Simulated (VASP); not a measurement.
# Ta2O5 (C2) in VASP: single point with r2SCAN

Aim: the single point of Ta2O5 with r2SCAN.

Program: VASP 6.6.1. These are calculated values, not measurements. Logs are shortened: lines on timing, memory, paths and dates and some standing lists are left out, and cuts for length are marked.

## (1) The cell of the first run

The structure is monoclinic, space group C2 (No. 5). The conventional cell has a = 6.139 Å, b = 5.209 Å, c = 5.827 Å, α = 90.00°, β = 118.77°, γ = 90.00°. Ta (site symmetry 1) has 7 O at 1.90 to 2.40 Å within 2.5 Å. O (site symmetry 1) has 3 Ta at 1.94 to 2.40 Å and 5 O at 2.30 to 2.55 Å within 2.6 Å. Within 2.8 Å of O (site symmetry 1) lie 2 Ta at 1.90 to 2.01 Å and 6 O at 2.38 to 2.73 Å. Within 2.9 Å of O (site symmetry 2) lie 4 Ta at 2.16 to 2.40 Å and 6 O at 2.34 to 2.62 Å.

## (2) Single point, r2SCAN

POSCAR reads:

```
Ta2O5
1.0
    3.0694950000     -2.6045460000      0.0000000000
    3.0694950000      2.6045460000      0.0000000000
   -2.8046680000      0.0000000000      5.1078060000
Ta O
2 5
Direct
    0.2270550000      0.1555740000      0.2945700000
    0.8444260000      0.7729450000      0.7054300000
    0.6320610000      0.2143660000      0.6454730000
    0.2352300000      0.1111860000      0.9607980000
    0.2777790000      0.7222210000      0.5000000000
    0.8888140000      0.7647700000      0.0392020000
    0.7856340000      0.3679390000      0.3545270000
```

INCAR.step1 reads:

```
PREC = Accurate
ENCUT = 660
ISMEAR = 0
SIGMA = 0.1
LREAL = F
LASPH = T
NELM = 120
NBANDS = 35
GGA = PE
ALGO = Normal
EDIFF = 1E-5
LWAVE = T
LCHARG = F
GGA_COMPAT = F
```

INCAR.step2 reads:

```
PREC = Accurate
ENCUT = 660
EDIFF = 1E-6
ISMEAR = 0
SIGMA = 0.1
LREAL = F
LASPH = T
NELM = 120
ALGO = Normal
ISIF = 2
LWAVE = F
LCHARG = F
METAGGA = R2SCAN
LMIXTAU = T
NBANDS = 35
ISTART = 1
GGA_COMPAT = F
```

KPOINTS reads:

```
regular mesh
0
Gamma
  6 6 4
```

Potentials or basis: VASP PAW PBE potentials, release 64 (Ta_pv, O).

Started as:

```bash
cat potpaw_PBE.64/Ta_pv/POTCAR potpaw_PBE.64/O/POTCAR > POTCAR
cp INCAR.step1 INCAR
mpirun -np 1 vasp_std > vasp.out
cp INCAR.step2 INCAR
mpirun -np 1 vasp_std > vasp.out
```

OUTCAR:

```text
PREC = Accurate
   ENCUT = 660
   EDIFF = 1E-6
   ISMEAR = 0
   LREAL = F
   LASPH = T
   NELM = 120
   ISIF = 2
   METAGGA = R2SCAN
   ISTART = 1

 ion  position               nearest neighbor table
   1  0.227  0.156  0.295-   4 1.90   7 1.94   6 2.01   3 2.05   5 2.16   7 2.40   5 2.40   2 3.09
                             2 3.37   2 3.37   2 3.37
   2  0.844  0.773  0.705-   6 1.90   3 1.94   4 2.01   7 2.05   5 2.16   3 2.40   5 2.40   1 3.09
                             1 3.37   1 3.37   1 3.37
   3  0.632  0.214  0.645-   2 1.94   1 2.05   2 2.40
   4  0.235  0.111  0.961-   1 1.90   2 2.01
   5  0.278  0.722  0.500-   2 2.16   1 2.16   2 2.40   1 2.40
   6  0.889  0.765  0.039-   2 1.90   1 2.01
   7  0.786  0.368  0.355-   1 1.94   2 2.05   1 2.40

  LATTYP: Found a base centered monoclinic cell.
 ALAT       =     6.1389900000
 B/A-ratio  =     0.8485258976
 C/A-ratio  =     0.9492057132
 COS(beta)  =    -0.4813092298

  Lattice vectors:

 A1 = (   3.0694950000,  -2.6045460000,   0.0000000000)
 A2 = (   3.0694950000,   2.6045460000,   0.0000000000)
 A3 = (  -2.8046680000,   0.0000000000,   5.1078060000)

Analysis of symmetry for initial positions (statically):
=====================================================================
 Subroutine PRICEL returns:
 Original cell was already a primitive cell.

 Routine SETGRP: Setting up the symmetry group for a
 base centered monoclinic supercell.

 Subroutine GETGRP returns: Found  2 space group operations
 (whereof  2 operations were pure point group operations)
 out of a pool of  4 trial point group operations.

The static configuration has the point symmetry C_2 .

Analysis of symmetry for dynamics (positions and initial velocities):
=====================================================================
 Subroutine PRICEL returns:
 Original cell was already a primitive cell.

 Routine SETGRP: Setting up the symmetry group for a
 base centered monoclinic supercell.

 Subroutine GETGRP returns: Found  2 space group operations
 (whereof  2 operations were pure point group operations)
 out of a pool of  4 trial point group operations.

The dynamic configuration has the point symmetry C_2 .

 Subroutine INISYM returns: Found  2 space group operations
 (whereof  2 operations are pure point group operations),
 and found     1 'primitive' translations

----------------------------------------------------------------------------------------

                                     Primitive cell

  volume of cell :      81.6701
[... 105 lines left out ...]
   ISIF   =      2    stress and relaxation
   ISYM   =      2    0-nonsym 1-usesym 2-fastsym
   POTIM  = 0.5000    time-step for ionic-motion
   TEBEG  =    0.0;   TEEND  =   0.0 temperature during run
   PSTRESS=    0.0 pullay stress
   NELECT =      52.0000    total number of electrons
   NUPDOWN=      -1.0000    fix difference up-down
   EMIN   =  10.00;   EMAX   =-10.00  energy-range for DOS
   EFERMI =   0.00;   METHOD = LEGACY
   ISMEAR =     0;   SIGMA  =   0.10  broadening in eV -4-tet -1-fermi 0-gaus
   EFERMI_NEDOS =   21; number of points for ismear=-14 and -15
   IALGO  =     38    algorithm
   IMIX   =      4    mixing-type and parameters
     AMIX     =   0.40;   BMIX     =  1.00
     AMIX_MAG =   1.60;   BMIX_MAG =  1.00
  volume/ion in A,a.u.               =      11.67        78.73
  Fermi-wavevector in a.u.,A,eV,Ry     =   1.408385  2.661462 26.987826  1.983549
  Thomas-Fermi vector in A             =   2.530548
   LORBIT       =      0    0 simple, 1 ext, 2 COOP (PROOUT), +10 PAW based schemes
   METAGGA = R2SCAN    functional components
   LHFCALC =     F    Hartree Fock is set to
   AEXX    =    0.0000 exact exchange contribution
   IVDW    =     0    specifies the selected vdW correction
   LEPSILON=     F    determine dielectric tensor
   LRPA    =     F    only Hartree local field effects (RPA)
 non-spin polarized calculation
 Gauss-broadening in eV      SIGMA  =   0.10
  energy-cutoff  :      660.00
  volume of cell :       81.67
 maximum number of plane-waves:      3164
 NGX is ok and might be reduce to    36
   NGX = 17   NGY = 17   NGZ = 25

 number of electron      52.0000003 magnetization

 Free energy of the ion-electron system (eV)
  ---------------------------------------------------
  ext. energy  EPLUGINS =         0.00000000
  ---------------------------------------------------
  free energy    TOTEN  =      -145.71467468 eV

  energy without entropy =     -145.71467468  energy(sigma->0) =     -145.71467468

 E-fermi :   3.0213     XC(G=0): -11.8692

 val. band max:        2.4709430368   @ k =   0.0000   0.0000   0.0000
 cond. band min:       5.3128789611   @ k =   0.5000   0.0000   0.0000
 fundamental gap:      2.8419359243
 Fermi energy:         3.0213422741

 k-point     1 :       0.0000    0.0000    0.0000
  band No.  band energies     occupation
      1     -33.6946      2.00000
      2     -33.5640      2.00000
      3     -33.4290      2.00000
      4     -33.4067      2.00000
      5     -33.3535      2.00000
      6     -33.1820      2.00000
[... 901 lines left out ...]
     34       9.4830      0.00000
     35      10.0131      0.00000

 [... further k-points ...]

------------------------ aborting loop because EDIFF is reached ----------------------------------------

  FORCE on cell =-STRESS in cart. coord.  units (eV):
  Direction    XX          YY          ZZ          XY          YZ          ZX
  --------------------------------------------------------------------------------------
  -------------------------------------------------------------------------------------
  Total       -2.4844218     -2.8422526     -2.9108587      0.0000000      0.0000000     -0.3900777
  in kB      -48.7385443    -55.7583478    -57.1042401      0.0000000      0.0000000     -7.6524129
  external PRESSURE =     -53.8670441 kB  Pullay stress =       0.0000000 kB

 VOLUME and BASIS-vectors are now :
 -----------------------------------------------------------------------------
  energy-cutoff  :      660.00
  volume of cell :       81.67
      direct lattice vectors                 reciprocal lattice vectors
     3.069495000 -2.604546000  0.000000000     0.162893245 -0.191972037  0.089443779
     3.069495000  2.604546000  0.000000000     0.162893245  0.191972037  0.089443779
    -2.804668000  0.000000000  5.107806000     0.000000000  0.000000000  0.195778775

 POSITION                                       TOTAL-FORCE (eV/Angst)
 -----------------------------------------------------------------------------------
      0.34831     -0.18618      1.50461        -0.091341      0.222633      0.054965
      2.98602     -0.18618      3.60320         0.091341      0.222633     -0.054965
      0.78777     -1.08791      3.29695        -0.124543     -0.213595     -0.097231
     -1.63140     -0.32308      4.90757        -0.152404      0.088316      0.059334
      1.66716      1.15757      2.55390         0.000000     -0.194706      0.000000
      4.96572     -0.32308      0.20024         0.152404      0.088316     -0.059334
      2.54656     -1.08791      1.81086         0.124543     -0.213595      0.097231
 -----------------------------------------------------------------------------------
    total drift:                                0.000000     -0.001576     -0.000000

  FREE ENERGIE OF THE ION-ELECTRON SYSTEM (eV)
  ---------------------------------------------------
  free  energy   TOTEN  =      -145.7146746799 eV

  energy  without entropy=     -145.7146746799  energy(sigma->0) =     -145.71467468
```

It took 18 min on 1 thread of Oxide Virtual Turin-like, shared host; peak memory 0.32 GiB.

Results:

```yaml
Free_energy: -145.7147 eV
Pressure: -5.4 GPa
Largest_force: 0.266 eV/Å
Band_gap_on_the_k_mesh: 2.84 eV (least direct gap 3.30 eV)
```

Forces on the atoms (eV/Å):
```
Ta  -0.091  0.223  0.055
Ta   0.091  0.223 -0.055
O   -0.125 -0.214 -0.097
O   -0.152  0.088  0.059
O    0.000 -0.195  0.000
O    0.152  0.088 -0.059
O    0.125 -0.214  0.097
```

Levels at points of the mesh, in eV from the valence-band top:
```
           k point  band 22  band 23  band 24  band 25  band 26  band 27  band 28  band 29  band 30  band 31
(0.00, 0.00, 0.00)    -2.01    -1.60    -1.45    -0.99     0.00     3.83     4.07     4.54     4.87     5.22
(0.50, 0.00, 0.00)    -1.99    -1.54    -0.93    -0.70    -0.62     2.84     4.05     4.40     5.01     5.76
(0.50, 0.50, 0.00)    -2.01    -1.43    -0.98    -0.38    -0.26     3.27     3.33     4.21     5.11     5.48
(0.00, 0.00, 0.50)    -1.97    -1.83    -1.10    -0.86    -0.73     4.33     4.38     4.46     4.92     5.40
(0.50, 0.00, 0.50)    -1.77    -1.61    -1.28    -1.03    -0.52     3.57     4.07     4.47     5.01     5.48
(0.50, 0.50, 0.50)    -1.84    -1.77    -1.01    -0.52    -0.19     3.25     3.66     3.83     4.61     5.45
```

Caveat: the cell stands under tension; the PAW data sets were made with another functional, which shifts forces and pressure a little; spin-orbit coupling is left out, which moves the levels of the heavy elements.
